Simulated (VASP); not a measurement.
# A VASP study of NbB2 (PBEsol): structure first, properties next

How well does PBEsol reproduce what experiment finds for NbB2? The cell is relaxed first, and properties follow on it. The steps: full relaxation (PBEsol), single point with fields (PBEsol), bands along the symmetry lines (PBEsol), density of states (PBEsol), vibrations at Γ (PBEsol) and core levels (PBEsol). The start is a cell from a database of measured crystal structures.

Method: PBEsol; plane waves and PAW (Nb_sv, B), in VASP 6.6.1.

**Measured values to reproduce.**

For NbB2, AlB2-type hexagonal (arc-melted polycrystal), “Evidence of unconventional superconductivity in the Ni-doped NbB2 system” (2018, arxiv:1810.09976) gives, by powder XRD, Rietveld: lattice constant a (a of stoichiometric NbB2) 3.1125 ± 0.0005 Å [as-cast arc-melted sample; Rietveld fit of modest quality (S = 4.21)]; lattice constant c (c of stoichiometric NbB2) 3.2653 ± 0.0004 Å [as-cast arc-melted sample; Rietveld fit of modest quality (S = 4.21)].

The database entry behind the starting cell differs from later determinations by our own check (an axis about 1.2 % long against later determinations), so it need not match the best structure at ambient conditions.

### 1. Starting point

Before any relaxation, the start is as follows. Symmetry: P6/mmm, No. 191, hexagonal system. The conventional cell has a = 3.086 Å, b = 3.086 Å, c = 3.306 Å, α = 90.00°, β = 90.00°, γ = 120.00°. Nb has 12 B at 2.43 Å nearest. Nearest to B lie 3 B at 1.78 Å and 6 Nb at 2.43 Å. Farther neighbours are not listed.

Coordinates:

```
Nb B
1.0
     3.08600    0.00000    0.00000
    -1.54300    2.67255    0.00000
     0.00000    0.00000    3.30600
Nb B
1 2
Cartesian
  0.0000 0.0000 0.0000
  0.0000 1.7817 1.6530
  1.5430 0.8909 1.6530
```

### 2. Full relaxation (PBEsol)

The start need not lie at this functional's minimum. ISIF = 3 frees volume, shape and positions, and EDIFFG sets the threshold on forces and stress at which the search stops. PBEsol restores the gradient expansion of exchange and is tuned for the cells of solids.

The input, INCAR:

```
SYSTEM = NbB2
PREC = Accurate
ENCUT = 420
EDIFF = 1E-06
NELM = 100
ISMEAR = 0
SIGMA = 0.05
LREAL = .FALSE.
ALGO = Normal
GGA = PS
NBANDS = 15
LORBIT = 11
LWAVE = .FALSE.
LCHARG = .FALSE.
KPAR = 2
IBRION = 2
NSW = 60
ISIF = 3
EDIFFG = -0.01
```

The input, POSCAR:

```
NbB2
1.0
    3.0860000000      0.0000000000      0.0000000000
   -1.5430000000      2.6725543961      0.0000000000
    0.0000000000      0.0000000000      3.3060000000
Nb B
1 2
Direct
    0.0000000000      0.0000000000      0.0000000000
    0.3333333333      0.6666666667      0.5000000000
    0.6666666667      0.3333333333      0.5000000000
```

The input, KPOINTS:

```
Automatic mesh
0
Gamma
7 7 6
0 0 0
```

The projector-augmented-wave data sets are Nb_sv and B (PBE family, release 64).

Launch:

```console
> mpirun -np 2 vasp_std
```

The program printed:

```text
[banner, memory and clock lines left out]
running    2 mpi-ranks, on    1 nodes
 distrk:  each k-point on    1 cores,    2 groups
 distr:  one band on    1 cores,    1 groups

 POSCAR found type information on POSCAR NbB
 POSCAR found :  2 types and       3 ions
|                                                                             |
|               ----> ADVICE to this user running VASP <----                  |
|                                                                             |
|     You enforced a specific xc type in the INCAR file but a different       |
|     [... a line on the potential file left out ...]
|     I HOPE YOU KNOW WHAT YOU ARE DOING!                                     |
|                                                                             |

 LDA part: xc-table for (Slater+PW92), standard interpolation
 POSCAR, INCAR and KPOINTS ok, starting setup
 FFT: planning ... GRIDC
 FFT: planning ... GRID_SOFT
 FFT: planning ... GRID
 WAVECAR not read
 entering main loop
       N       E                     dE             d eps       ncg     rms          rms(c)
DAV:   1     0.117348887118E+03    0.11735E+03   -0.89229E+03   968   0.106E+03
DAV:   2    -0.255378003238E+02   -0.14289E+03   -0.13916E+03  1191   0.372E+02
DAV:   3    -0.305184069642E+02   -0.49806E+01   -0.48435E+01  1585   0.598E+01
DAV:   4    -0.306503078784E+02   -0.13190E+00   -0.13183E+00  1199   0.897E+00
DAV:   5    -0.306535156336E+02   -0.32078E-02   -0.32074E-02  1563   0.127E+00    0.123E+01
DAV:   6    -0.273572729160E+02    0.32962E+01   -0.12847E+01  1484   0.271E+01    0.311E+00
DAV:   7    -0.273855313137E+02   -0.28258E-01   -0.53163E-01  1204   0.576E+00    0.203E+00
DAV:   8    -0.273841079073E+02    0.14234E-02   -0.52831E-02  1667   0.213E+00    0.381E-01
DAV:   9    -0.273836381771E+02    0.46973E-03   -0.66528E-03  1535   0.694E-01    0.122E-01
DAV:  10    -0.273835160144E+02    0.12216E-03   -0.53338E-04  1273   0.224E-01    0.305E-02
DAV:  11    -0.273835191862E+02   -0.31717E-05   -0.34108E-05  1408   0.624E-02    0.149E-02
DAV:  12    -0.273835167817E+02    0.24045E-05   -0.68520E-06  1316   0.204E-02    0.217E-03
DAV:  13    -0.273835167740E+02    0.76614E-08   -0.41203E-07   711   0.728E-03
   1 F= -.27383517E+02 E0= -.27382412E+02  d E =-.273835E+02
 curvature:   0.00 expect dE= 0.000E+00 dE for cont linesearch  0.000E+00
 trial: gam= 0.00000 g(F)=  0.573E-49 g(S)=  0.130E-03 ort = 0.000E+00 (trialstep = 0.100E+01)
 search vector abs. value=  0.130E-03
 bond charge predicted
       N       E                     dE             d eps       ncg     rms          rms(c)
DAV:   1    -0.273841823945E+02   -0.66561E-03   -0.21945E-02  1184   0.191E+00    0.205E-01
DAV:   2    -0.273835896764E+02    0.59272E-03   -0.26312E-03  1286   0.608E-01    0.669E-02
DAV:   3    -0.273834987007E+02    0.90976E-04   -0.24970E-04  1695   0.135E-01    0.262E-02
DAV:   4    -0.273834958586E+02    0.28421E-05   -0.72292E-05  1665   0.587E-02    0.191E-02
DAV:   5    -0.273835008779E+02   -0.50193E-05   -0.78807E-06  1616   0.198E-02    0.781E-03
DAV:   6    -0.273835013639E+02   -0.48594E-06   -0.47795E-06  1554   0.132E-02
   2 F= -.27383501E+02 E0= -.27382366E+02  d E =0.154102E-04
 trial-energy change:    0.000015  1 .order    0.000009   -0.000130    0.000147
 step:   0.4324(harm=  0.4692)  dis= 0.00000  next Energy=   -27.383544 (dE=-0.275E-04)
 bond charge predicted
       N       E                     dE             d eps       ncg     rms          rms(c)
DAV:   1    -0.273837641626E+02   -0.26328E-03   -0.71188E-03  1177   0.108E+00    0.117E-01
DAV:   2    -0.273835691076E+02    0.19505E-03   -0.84485E-04  1307   0.345E-01    0.385E-02
DAV:   3    -0.273835398109E+02    0.29297E-04   -0.82920E-05  1703   0.777E-02    0.149E-02
DAV:   4    -0.273835402076E+02   -0.39677E-06   -0.21921E-05  1648   0.319E-02    0.107E-02
DAV:   5    -0.273835435678E+02   -0.33601E-05   -0.26897E-06  1380   0.119E-02    0.369E-03
DAV:   6    -0.273835445918E+02   -0.10240E-05   -0.16656E-06  1053   0.787E-03    0.889E-04
DAV:   7    -0.273835446901E+02   -0.98334E-07   -0.19196E-07   564   0.416E-03
   3 F= -.27383545E+02 E0= -.27382427E+02  d E =-.279161E-04
 curvature:  -0.23 expect dE=-0.243E-05 dE for cont linesearch -0.237E-07
 trial: gam= 0.05211 g(F)=  0.603E-49 g(S)=  0.104E-04 ort = 0.363E-05 (trialstep = 0.886E+00)
 search vector abs. value=  0.111E-04
 reached required accuracy - stopping structural energy minimisation
```

Run time: 14 s. Hardware: 2 MPI ranks of AMD EPYC 7R43, shared host; peak memory 0.23 GiB.

The logs omit lines about the potential files and the build; timing stands in the text.

OUTCAR, selected parts (step 2):

```text
ion  position               nearest neighbor table
   1  0.000  0.000  0.000-   2 2.43   3 2.43   2 2.43   3 2.43   3 2.43   3 2.43   2 2.43   2 2.43
                             3 2.43   3 2.43   2 2.43   2 2.43
   2  0.333  0.667  0.500-   3 1.78   3 1.78   3 1.78   1 2.43   1 2.43   1 2.43   1 2.43   1 2.43
                             1 2.43
   3  0.667  0.333  0.500-   2 1.78   2 1.78   2 1.78   1 2.43   1 2.43   1 2.43   1 2.43   1 2.43
                             1 2.43

  LATTYP: Found a hexagonal cell.
 ALAT       =     3.0860000000
 C/A-ratio  =     1.0712896954

 Subroutine GETGRP returns: Found 24 space group operations
 (whereof 24 operations were pure point group operations)

The static configuration has the point symmetry D_6h.

 Found     32 irreducible k-points:

   k-points           NKPTS =     32   k-points in BZ     NKDIM =     32   number of bands    NBANDS=     15

   dimension x,y,z NGX =    24 NGY =   24 NGZ =   24
   dimension x,y,z NGXF=    48 NGYF=   48 NGZF=   48

   ENCUT  =  420.0 eV  30.87 Ry    5.56 a.u.   5.16  5.16  5.52*2*pi/ulx,y,z

   NELECT =      19.0000    total number of electrons

 k-points in reciprocal lattice and weights: Automatic mesh
   0.00000000  0.00000000  0.00000000       0.003
   0.14285714 -0.00000000  0.00000000       0.020
   0.28571429 -0.00000000  0.00000000       0.020
   0.42857143 -0.00000000  0.00000000       0.020
   0.14285714  0.14285714  0.00000000       0.020
   0.28571429  0.14285714  0.00000000       0.041
   0.42857143  0.14285714  0.00000000       0.020
   0.28571429  0.28571429  0.00000000       0.020
   0.00000000  0.00000000  0.16666667       0.007
[...]
0.42857143  0.14285714  0.50000000       0.020
   0.28571429  0.28571429  0.50000000       0.020

 average (electrostatic) potential at core
       1 -76.4988       2 -20.7902       3 -20.7902

 E-fermi :  12.8176

 k-point     1 :       0.0000    0.0000    0.0000
  band No.  band energies     occupation
    ...
      5      -1.7224      2.00000
      6       8.2708      2.00000
      7       8.2774      2.00000
      8       8.2774      2.00000
      9       9.4536      2.00000
     10      13.9191      0.00000
     11      13.9191      0.00000
     12      15.8070      0.00000
     13      15.8070      0.00000
     14      16.9583      0.00000
    ...

 k-point     2 :       0.1429   -0.0000    0.0000
  band No.  band energies     occupation
    ...
      5      -1.3053      2.00000
      6       7.3195      2.00000
      7       8.3865      2.00000
      8       8.5600      2.00000
      9       8.8473      2.00000
     10      13.7183      0.00000
     11      14.1876      0.00000
     12      14.6919      0.00000
     13      14.7841      0.00000
     14      18.1694      0.00000
    ...

 k-point     3 :       0.2857   -0.0000    0.0000
  band No.  band energies     occupation
    ...
      5      -0.1710      2.00000
      6       5.4456      2.00000
      7       7.9403      2.00000
      8       8.4697      2.00000
      9       8.6912      2.00000
     10      13.3074      0.00000
     11      13.6588      0.00000
     12      14.4820      0.00000
     13      15.2057      0.00000
     14      18.7398      0.00000
    ...

  Total        0.0030930      0.0030930     -0.0250386      0.0000000      0.0000000      0.0000000
  in kB        0.1815756      0.1815756     -1.4699197      0.0000000      0.0000000      0.0000000
  external PRESSURE =      -0.3689228 kB  Pullay stress =       0.0000000 kB

  energy-cutoff  :      420.00
  volume of cell :       27.29
      direct lattice vectors                 reciprocal lattice vectors
     3.087359035  0.000000000  0.000000000     0.323901428  0.187004577 -0.000000000
    -1.543679518  2.673731355  0.000000000     0.000000000  0.374009153 -0.000000000
     0.000000000  0.000000000  3.306152351     0.000000000 -0.000000000  0.302466400

 POSITION                                       TOTAL-FORCE (eV/Angst)
 -----------------------------------------------------------------------------------
      0.00000      0.00000      0.00000         0.000000      0.000000     -0.000000
     -0.00000      1.78249      1.65308         0.000000     -0.000000      0.000000
      1.54368      0.89124      1.65308        -0.000000      0.000000     -0.000000
 -----------------------------------------------------------------------------------
    total drift:                               -0.000000      0.000000      0.000000

  FREE ENERGIE OF THE ION-ELECTRON SYSTEM (eV)
  ---------------------------------------------------
  free  energy   TOTEN  =       -27.3835446901 eV

  energy  without entropy=      -27.3813094671  energy(sigma->0) =      -27.38242708

 reached required accuracy - stopping structural energy minimisation

 total charge
# of ion       s       p       d       tot
------------------------------------------
    1        2.152   6.057   2.585  10.795
    2        0.666   1.305   0.000   1.972
    3        0.666   1.305   0.000   1.972
--------------------------------------------------
tot          3.485   8.668   2.585  14.738

[... 3 further parts left out ...]
```

This run has no spin polarisation. Its electron count is odd, so without a moment it is a metal by construction. The k-mesh is coarse for a metal. The PAW data sets were made with PBE, which is usual practice but a small mismatch for other functionals. The run keeps the 24 symmetry operations of its start, so it cannot find a distortion of lower symmetry.

Little changed from the start: no atom moved by 0.005 Å and no cell edge by 0.1 %.

This step gave:

| Property | Result |
| --- | --- |
| electrons | 19 |
| bands | 15 |
| irreducible k-points | 32 |
| symmetry operations | 24 |
| free energy (TOTEN) | -27.38 eV |
| energy at zero smearing | -27.38 eV |
| Fermi energy | 12.82 eV |
| pressure | -0.03689 GPa |
| metallic | yes |
| SCF cycles over all ionic steps | 26 |

It ends with forces that vanish by symmetry and a pressure of -0.04 GPa. The volume lies +0.1 % from that of the database's start.

[end of part 1 of 4]

[Lines on the potential files, build, host, timing and source positions are cut from VASP's logs without a mark.]

[Logs are printed without paths, hosts, clocks, repeated set-up lines and the standing remarks that a program may print on its own settings, such as how far it seeks lower states.]

[Hosts, paths, dates, database ids (printed as entryN), source tags and the programs' standing remarks are cut or masked in the printed files.]

[A measured line is paired with the nearest computed mode of its activity, which favours agreement.]

[In band tables of VASP the shares of atoms and orbitals are scaled to a sum of 1 inside the atoms' spheres.]
